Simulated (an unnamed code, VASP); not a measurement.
# KTaO3 in two plane-wave programs

Wanted: the spread between two codes on one cell, functional and k mesh. The cell is taken from a series of VASP runs on this material, whose earlier steps may have relaxed, scaled or displaced it; both programs get it as it stands.

Calculated with the unnamed code; plane waves, with VASP 6.6.1 beside it; zone-centre phonons at PBE.

## Step 1: Starting point

The structure is cubic, space group Pm-3m (No. 221). Conventional cell: a = 4.028 Å, b = 4.028 Å, c = 4.028 Å, α = 90.00°, β = 90.00°, γ = 90.00°. Ta has 6 O at 2.01 Å nearest. Nearest to K lie 12 O at 2.85 Å. Nearest to O lie 2 Ta at 2.01 Å and 4 K at 2.85 Å. Farther neighbours and most contacts between anions are not listed.

Structure file:

```cif
data_structure
_symmetry_space_group_name_H-M 'P 1'
_symmetry_Int_Tables_number 1
_cell_length_a 4.0285
_cell_length_b 4.0285
_cell_length_c 4.0285
_cell_angle_alpha 90.000
_cell_angle_beta 90.000
_cell_angle_gamma 90.000
_cell_volume 65.38
loop_
_atom_site_label
_atom_site_type_symbol
_atom_site_fract_x
_atom_site_fract_y
_atom_site_fract_z
_atom_site_occupancy
Ta1 Ta 0.00000 0.00000 0.00000 1
K2 K 0.50000 0.50000 0.50000 1
O3 O 0.00000 0.00000 0.50000 1
O4 O 0.00000 0.50000 0.00000 1
O5 O 0.50000 0.00000 0.00000 1
```

## Step 2: VASP: zone-centre phonons, PBE

Second derivatives magnify differences that forces hide, and they need a tight electronic threshold.

Lines of VASP's logs that name or quote its potential files are left out.

Input file INCAR:

```
SYSTEM = KTaO3
PREC = Accurate
ENCUT = 520
EDIFF = 1E-08
NELM = 100
ISMEAR = 0
SIGMA = 0.03
LREAL = .FALSE.
ALGO = Normal
GGA = PE
NBANDS = 25
LORBIT = 11
LWAVE = .FALSE.
LCHARG = .FALSE.
KPAR = 4
IBRION = 8
LEPSILON = .TRUE.
ISIF = 2
```

Input file POSCAR:

```
KTaO3
1.0
    4.0284645437      0.0000000000      0.0000000000
    0.0000000000      4.0284645437      0.0000000000
    0.0000000000      0.0000000000      4.0284645437
Ta K O
1 1 3
Direct
    0.0000000000      0.0000000000      0.0000000000
    0.5000000000      0.5000000000      0.5000000000
    0.0000000000      0.0000000000      0.5000000000
    0.0000000000      0.5000000000      0.0000000000
    0.5000000000      0.0000000000      0.0000000000
```

Input file KPOINTS:

```
Automatic mesh
0
Gamma
6 6 6
0 0 0
```

Potentials, in the order of the species: Ta_pv, K_sv and O (PBE family, release 64).

Started as:

```console
mpirun -np 4 vasp_std
```

Numbers of over 12 decimals in the logs are rounded to 6 here.

Output:

```text
[banner, memory and clock lines left out]
running    4 mpi-ranks, on    1 nodes
 distrk:  each k-point on    1 cores,    4 groups
 distr:  one band on    1 cores,    1 groups

 POSCAR found type information on POSCAR TaK O
 POSCAR found :  3 types and       5 ions
 LDA part: xc-table for (Slater+PW92), standard interpolation
 POSCAR, INCAR and KPOINTS ok, starting setup
 FFT: planning ... GRIDC
 FFT: planning ... GRID_SOFT
 FFT: planning ... GRID
 WAVECAR not read
 entering main loop
       N       E                     dE             d eps       ncg     rms          rms(c)
DAV:   1     0.326913939372E+03    0.32691E+03   -0.20978E+04  1000   0.151E+03
DAV:   2    -0.306596137023E+02   -0.35757E+03   -0.34947E+03  1176   0.426E+02
DAV:   3    -0.491489589698E+02   -0.18489E+02   -0.18425E+02  1470   0.956E+01
DAV:   4    -0.497487045106E+02   -0.59975E+00   -0.59917E+00  1613   0.111E+01
DAV:   5    -0.497522924640E+02   -0.35880E-02   -0.35871E-02  1349   0.876E-01    0.321E+01
DAV:   6    -0.412652207632E+02    0.84871E+01   -0.40777E+01  1327   0.424E+01    0.124E+01
DAV:   7    -0.411352771296E+02    0.12994E+00   -0.25021E+00  1196   0.963E+00    0.868E+00
DAV:   8    -0.410863128497E+02    0.48964E-01   -0.47195E-01  1302   0.581E+00    0.260E+00
DAV:   9    -0.410680188821E+02    0.18294E-01   -0.39530E-02  1286   0.157E+00    0.416E-01
DAV:  10    -0.410666105455E+02    0.14083E-02   -0.13541E-02  1388   0.748E-01    0.104E-01
DAV:  11    -0.410666284011E+02   -0.17856E-04   -0.95213E-04  1309   0.204E-01    0.306E-02
DAV:  12    -0.410666570348E+02   -0.28634E-04   -0.10372E-04  1299   0.872E-02    0.118E-02
DAV:  13    -0.410666555850E+02    0.14498E-05   -0.12043E-05  1382   0.293E-02    0.456E-03
DAV:  14    -0.410666557203E+02   -0.13529E-06   -0.13988E-06  1315   0.835E-03    0.366E-03
DAV:  15    -0.410666556695E+02    0.50848E-07   -0.11181E-07  1448   0.265E-03    0.554E-04
DAV:  16    -0.410666556460E+02    0.23489E-07   -0.27047E-08  1042   0.112E-03    0.846E-05
DAV:  17    -0.410666556494E+02   -0.34270E-08   -0.11076E-09   850   0.292E-04
   1 F= -.41066656E+02 E0= -.41066656E+02  d E =-.302869E-33
 Linear response reoptimize wavefunctions to high precision
DAV:   1    -0.410666556543E+02   -0.49240E-08   -0.35081E-10   817   0.163E-04
DAV:   2    -0.410666556544E+02   -0.45475E-10   -0.66909E-11   689   0.600E-05
 Linear response G [H, r] |phi>, progress :
  Direction:   1
       N       E                     dE             d eps       ncg     rms
RMM:   1    -0.134946113270E+03   -0.13495E+03    0.66770E+02  1644   0.198E+02
RMM:   2    -0.129509461266E+03    0.54367E+01   -0.30158E+01  1672   0.340E+01
RMM:   3    -0.129908559106E+03   -0.39910E+00   -0.35574E+00  1991   0.689E+00
RMM:   4    -0.129982073118E+03   -0.73514E-01   -0.58587E-01  2157   0.224E+00
RMM:   5    -0.130006845865E+03   -0.24773E-01   -0.13440E-01  2235   0.992E-01
RMM:   6    -0.130013955381E+03   -0.71095E-02   -0.40687E-02  2284   0.486E-01
RMM:   7    -0.130015896994E+03   -0.19416E-02   -0.25526E-03  2335   0.260E-01
RMM:   8    -0.130016472488E+03   -0.57549E-03   -0.15620E-02  2394   0.154E-01
RMM:   9    -0.130016633944E+03   -0.16146E-03    0.42551E-03  2394   0.100E-01
RMM:  10    -0.130016715673E+03   -0.81729E-04   -0.58966E-03  2328   0.693E-02
RMM:  11    -0.130016750065E+03   -0.34392E-04   -0.26788E-03  2234   0.504E-02
RMM:  12    -0.130016758107E+03   -0.80419E-05   -0.53259E-03  2176   0.391E-02
RMM:  13    -0.130016773775E+03   -0.15668E-04   -0.45248E-03  2141   0.322E-02
RMM:  14    -0.130016770728E+03    0.30468E-05    0.96887E-04  2118   0.279E-02
RMM:  15    -0.130016778559E+03   -0.78306E-05   -0.26661E-03  2104   0.250E-02
RMM:  16    -0.130016767546E+03    0.11012E-04    0.82665E-04  2103   0.233E-02
RMM:  17    -0.130016772515E+03   -0.49682E-05   -0.10367E-03  2081   0.221E-02
RMM:  18    -0.130016765475E+03    0.70395E-05    0.27689E-04  2083   0.214E-02
RMM:  19    -0.130016768717E+03   -0.32419E-05   -0.44132E-04  2067   0.209E-02
RMM:  20    -0.130016757046E+03    0.11671E-04    0.20519E-04  2061   0.207E-02
 Linear response G [H, r] |phi>, progress :
  Direction:   2
       N       E                     dE             d eps       ncg     rms
RMM:   1    -0.146576472697E+03   -0.14658E+03    0.51574E+02  1641   0.197E+02
RMM:   2    -0.147761925191E+03   -0.11855E+01   -0.31610E+01  1629   0.359E+01
RMM:   3    -0.148210082510E+03   -0.44816E+00   -0.43435E+00  1997   0.781E+00
RMM:   4    -0.148301271573E+03   -0.91189E-01   -0.75183E-01  2191   0.263E+00
RMM:   5    -0.148333562260E+03   -0.32291E-01   -0.17365E-01  2263   0.116E+00
RMM:   6    -0.148342519922E+03   -0.89577E-02   -0.50529E-02  2313   0.554E-01
RMM:   7    -0.148344668074E+03   -0.21482E-02   -0.14975E-02  2388   0.292E-01
RMM:   8    -0.148345341188E+03   -0.67311E-03   -0.42882E-03  2426   0.167E-01
RMM:   9    -0.148345495049E+03   -0.15386E-03    0.24078E-03  2389   0.106E-01
[...]
RMM:   3    -0.213072432671E+00    0.13282E-02   -0.14588E-03  3426   0.187E-01    0.771E-02
RMM:   4    -0.211977941332E+00    0.10945E-02   -0.26280E-04  3667   0.921E-02    0.272E-02
RMM:   5    -0.211695210750E+00    0.28273E-03   -0.29245E-05  3767   0.277E-02    0.610E-03
RMM:   6    -0.211629844773E+00    0.65366E-04   -0.69631E-06  4090   0.952E-03    0.215E-03
[...]
RMM:   2    -0.313558560563E+00   -0.10691E-02   -0.35813E-02  3558   0.651E-01    0.484E-02
RMM:   3    -0.314849307735E+00   -0.12907E-02   -0.67340E-03  3794   0.225E-01    0.257E-02
RMM:   4    -0.315155359751E+00   -0.30605E-03   -0.12226E-03  4116   0.727E-02    0.269E-02
RMM:   5    -0.315203240882E+00   -0.47881E-04   -0.29512E-04  4122   0.332E-02    0.210E-02
RMM:   6    -0.315253104529E+00   -0.49864E-04   -0.48121E-05  3851   0.223E-02    0.116E-02
RMM:   7    -0.315266358263E+00   -0.13254E-04   -0.11953E-05  3987   0.958E-03    0.161E-03
RMM:   8    -0.315271622051E+00   -0.52638E-05    0.33931E-06  4294   0.453E-03    0.743E-04
RMM:   9    -0.315275939894E+00   -0.43178E-05   -0.43782E-06  4221   0.263E-03    0.893E-04
RMM:  10    -0.315275377926E+00    0.56197E-06    0.23728E-06  4164   0.175E-03    0.436E-04
RMM:  11    -0.315274210597E+00    0.11673E-05   -0.17206E-06  4221   0.122E-03    0.118E-04
RMM:  12    -0.315273330617E+00    0.87998E-06    0.59892E-08  4234   0.937E-04    0.122E-04
RMM:  13    -0.315273896662E+00   -0.56604E-06   -0.22639E-06  4229   0.768E-04    0.964E-05
RMM:  14    -0.315273643135E+00    0.25353E-06   -0.11126E-06  4361   0.672E-04    0.334E-05
[...]
RMM:  24    -0.315273434812E+00    0.55481E-07   -0.66923E-07  4511   0.513E-04    0.156E-05
RMM:  25    -0.315273398960E+00    0.35851E-07   -0.32025E-07  4502   0.511E-04    0.509E-06
RMM:  26    -0.315273380865E+00    0.18096E-07   -0.96361E-08  4284   0.511E-04    0.151E-06
RMM:  27    -0.315273380907E+00   -0.42247E-10   -0.50059E-07  3952   0.510E-04    0.186E-06
RMM:  28    -0.315273382596E+00   -0.16890E-08   -0.68092E-07  3873   0.510E-04    0.285E-06
RMM:  29    -0.315273384027E+00   -0.14314E-08   -0.27074E-07  3850   0.510E-04    0.353E-06
RMM:  30    -0.315273377397E+00    0.66299E-08   -0.76788E-07  3997   0.510E-04    0.156E-06
RMM:  31    -0.315273373690E+00    0.37075E-08    0.60389E-08  4013   0.510E-04    0.767E-07
 first order change of Fermi-energy   0.12263E-01
 force on displaced ion       2 direction 1 :  -3.831  -0.000   0.000
 Born effective charge ion    2 direction 1 :   1.149   0.000   0.000
 Linear response progress:
  Degree of freedom:   3/  4
       N       E                     dE             d eps       ncg     rms          rms(c)
RMM:   1    -0.371881044917E+00   -0.37188E+00    0.25367E-01  6081   0.265E+00
RMM:   2    -0.366992330415E+00    0.48887E-02   -0.11345E-02  5421   0.428E-01    0.112E-01
RMM:   3    -0.368361939211E+00   -0.13696E-02   -0.20694E-03  5369   0.150E-01    0.556E-02
RMM:   4    -0.369983818507E+00   -0.16219E-02   -0.53671E-04  5314   0.105E-01    0.161E-02
RMM:   5    -0.370073221452E+00   -0.89403E-04   -0.68388E-05  6132   0.301E-02    0.479E-03
RMM:   6    -0.370093029143E+00   -0.19808E-04   -0.11644E-05  6776   0.104E-02    0.250E-03
RMM:   7    -0.370086012745E+00    0.70164E-05   -0.21224E-06  6396   0.547E-03    0.537E-04
RMM:   8    -0.370090686290E+00   -0.46735E-05   -0.13385E-06  6955   0.239E-03    0.320E-04
RMM:   9    -0.370091169399E+00   -0.48311E-06   -0.16291E-06  7030   0.142E-03    0.157E-04
RMM:  10    -0.370090180197E+00    0.98920E-06    0.59169E-08  7239   0.977E-04    0.733E-05
RMM:  11    -0.370089907478E+00    0.27272E-06    0.11237E-07  7403   0.739E-04    0.477E-05
RMM:  12    -0.370090008405E+00   -0.10093E-06   -0.46069E-07  7392   0.617E-04    0.203E-05
RMM:  13    -0.370090066772E+00   -0.58367E-07   -0.90093E-08  7581   0.543E-04    0.139E-05
RMM:  14    -0.370090087873E+00   -0.21102E-07   -0.37436E-07  7412   0.497E-04    0.126E-05
[...]
RMM:  27    -0.370090137562E+00   -0.15981E-09   -0.21250E-07  6396   0.420E-04    0.191E-06
RMM:  28    -0.370090137332E+00    0.22989E-09   -0.44069E-07  6368   0.420E-04    0.277E-06
RMM:  29    -0.370090136991E+00    0.34068E-09   -0.28210E-07  6355   0.419E-04    0.219E-06
RMM:  30    -0.370090136756E+00    0.23558E-09   -0.71068E-07  6323   0.419E-04    0.257E-06
RMM:  31    -0.370090137129E+00   -0.37305E-09   -0.33420E-07  6327   0.419E-04    0.207E-06
RMM:  32    -0.370090137303E+00   -0.17417E-09   -0.39661E-07  6344   0.419E-04    0.250E-06
RMM:  33    -0.370090137289E+00    0.13626E-10   -0.22783E-07  6311   0.419E-04    0.213E-06
RMM:  34    -0.370090137732E+00   -0.44230E-09   -0.52352E-07  6313   0.419E-04    0.245E-06
 first order change of Fermi-energy   0.94779E-01
 force on displaced ion       3 direction 1 :  -4.827   0.000   0.000
 Born effective charge ion    3 direction 1 :  -1.676   0.000   0.000
 Linear response progress:
  Degree of freedom:   4/  4
       N       E                     dE             d eps       ncg     rms          rms(c)
RMM:   1    -0.379823509404E+00   -0.37982E+00    0.36582E-01  3885   0.284E+00
RMM:   2    -0.375222766360E+00    0.46007E-02   -0.95613E-03  3329   0.471E-01    0.193E-01
RMM:   3    -0.376545034847E+00   -0.13223E-02   -0.28699E-03  3150   0.230E-01    0.107E-01
RMM:   4    -0.378699845986E+00   -0.21548E-02   -0.12347E-03  3303   0.158E-01    0.390E-02
RMM:   5    -0.379112173219E+00   -0.41233E-03   -0.12335E-04  3622   0.513E-02    0.594E-03
RMM:   6    -0.379137041531E+00   -0.24868E-04   -0.25375E-05  3839   0.161E-02    0.348E-03
RMM:   7    -0.379114097290E+00    0.22944E-04   -0.46215E-06  3740   0.781E-03    0.699E-04
RMM:   8    -0.379121669003E+00   -0.75717E-05   -0.24336E-07  4170   0.304E-03    0.369E-04
RMM:   9    -0.379123215877E+00   -0.15469E-05    0.10600E-06  4218   0.165E-03    0.195E-04
RMM:  10    -0.379122496620E+00    0.71926E-06    0.89763E-07  4173   0.105E-03    0.497E-05
RMM:  11    -0.379122121392E+00    0.37523E-06    0.14534E-06  4490   0.703E-04    0.228E-05
RMM:  12    -0.379122170927E+00   -0.49535E-07    0.38958E-07  4480   0.534E-04    0.155E-05
RMM:  13    -0.379122272530E+00   -0.10160E-06    0.90418E-07  4522   0.439E-04    0.577E-06
RMM:  14    -0.379122259700E+00    0.12830E-07   -0.17794E-07  4628   0.382E-04    0.526E-06
RMM:  15    -0.379122258321E+00    0.13792E-08    0.31484E-07  4457   0.350E-04    0.209E-06
RMM:  16    -0.379122265277E+00   -0.69563E-08   -0.33811E-07  4369   0.330E-04    0.167E-06
RMM:  17    -0.379122264131E+00    0.11461E-08   -0.39778E-08  4198   0.318E-04    0.926E-07
 first order change of Fermi-energy  -0.75673E-01
 force on displaced ion       3 direction 3 :  -0.000   0.000  -9.453
 Born effective charge ion    3 direction 3 :   0.000   0.000  -6.672
 Born effective charges drift removed
 Linear response finished
```

[end of part 1 of 3]

[Lines on the potential files, build, host, timing and source positions are cut from VASP's logs without a mark.]

[Logs are printed without paths, hosts, clocks, repeated set-up lines and the standing remarks that a program may print on its own settings, such as how far it seeks lower states.]

[Hosts, paths, dates, database ids (printed as entryN), source tags and the programs' standing remarks are cut or masked in the printed files.]
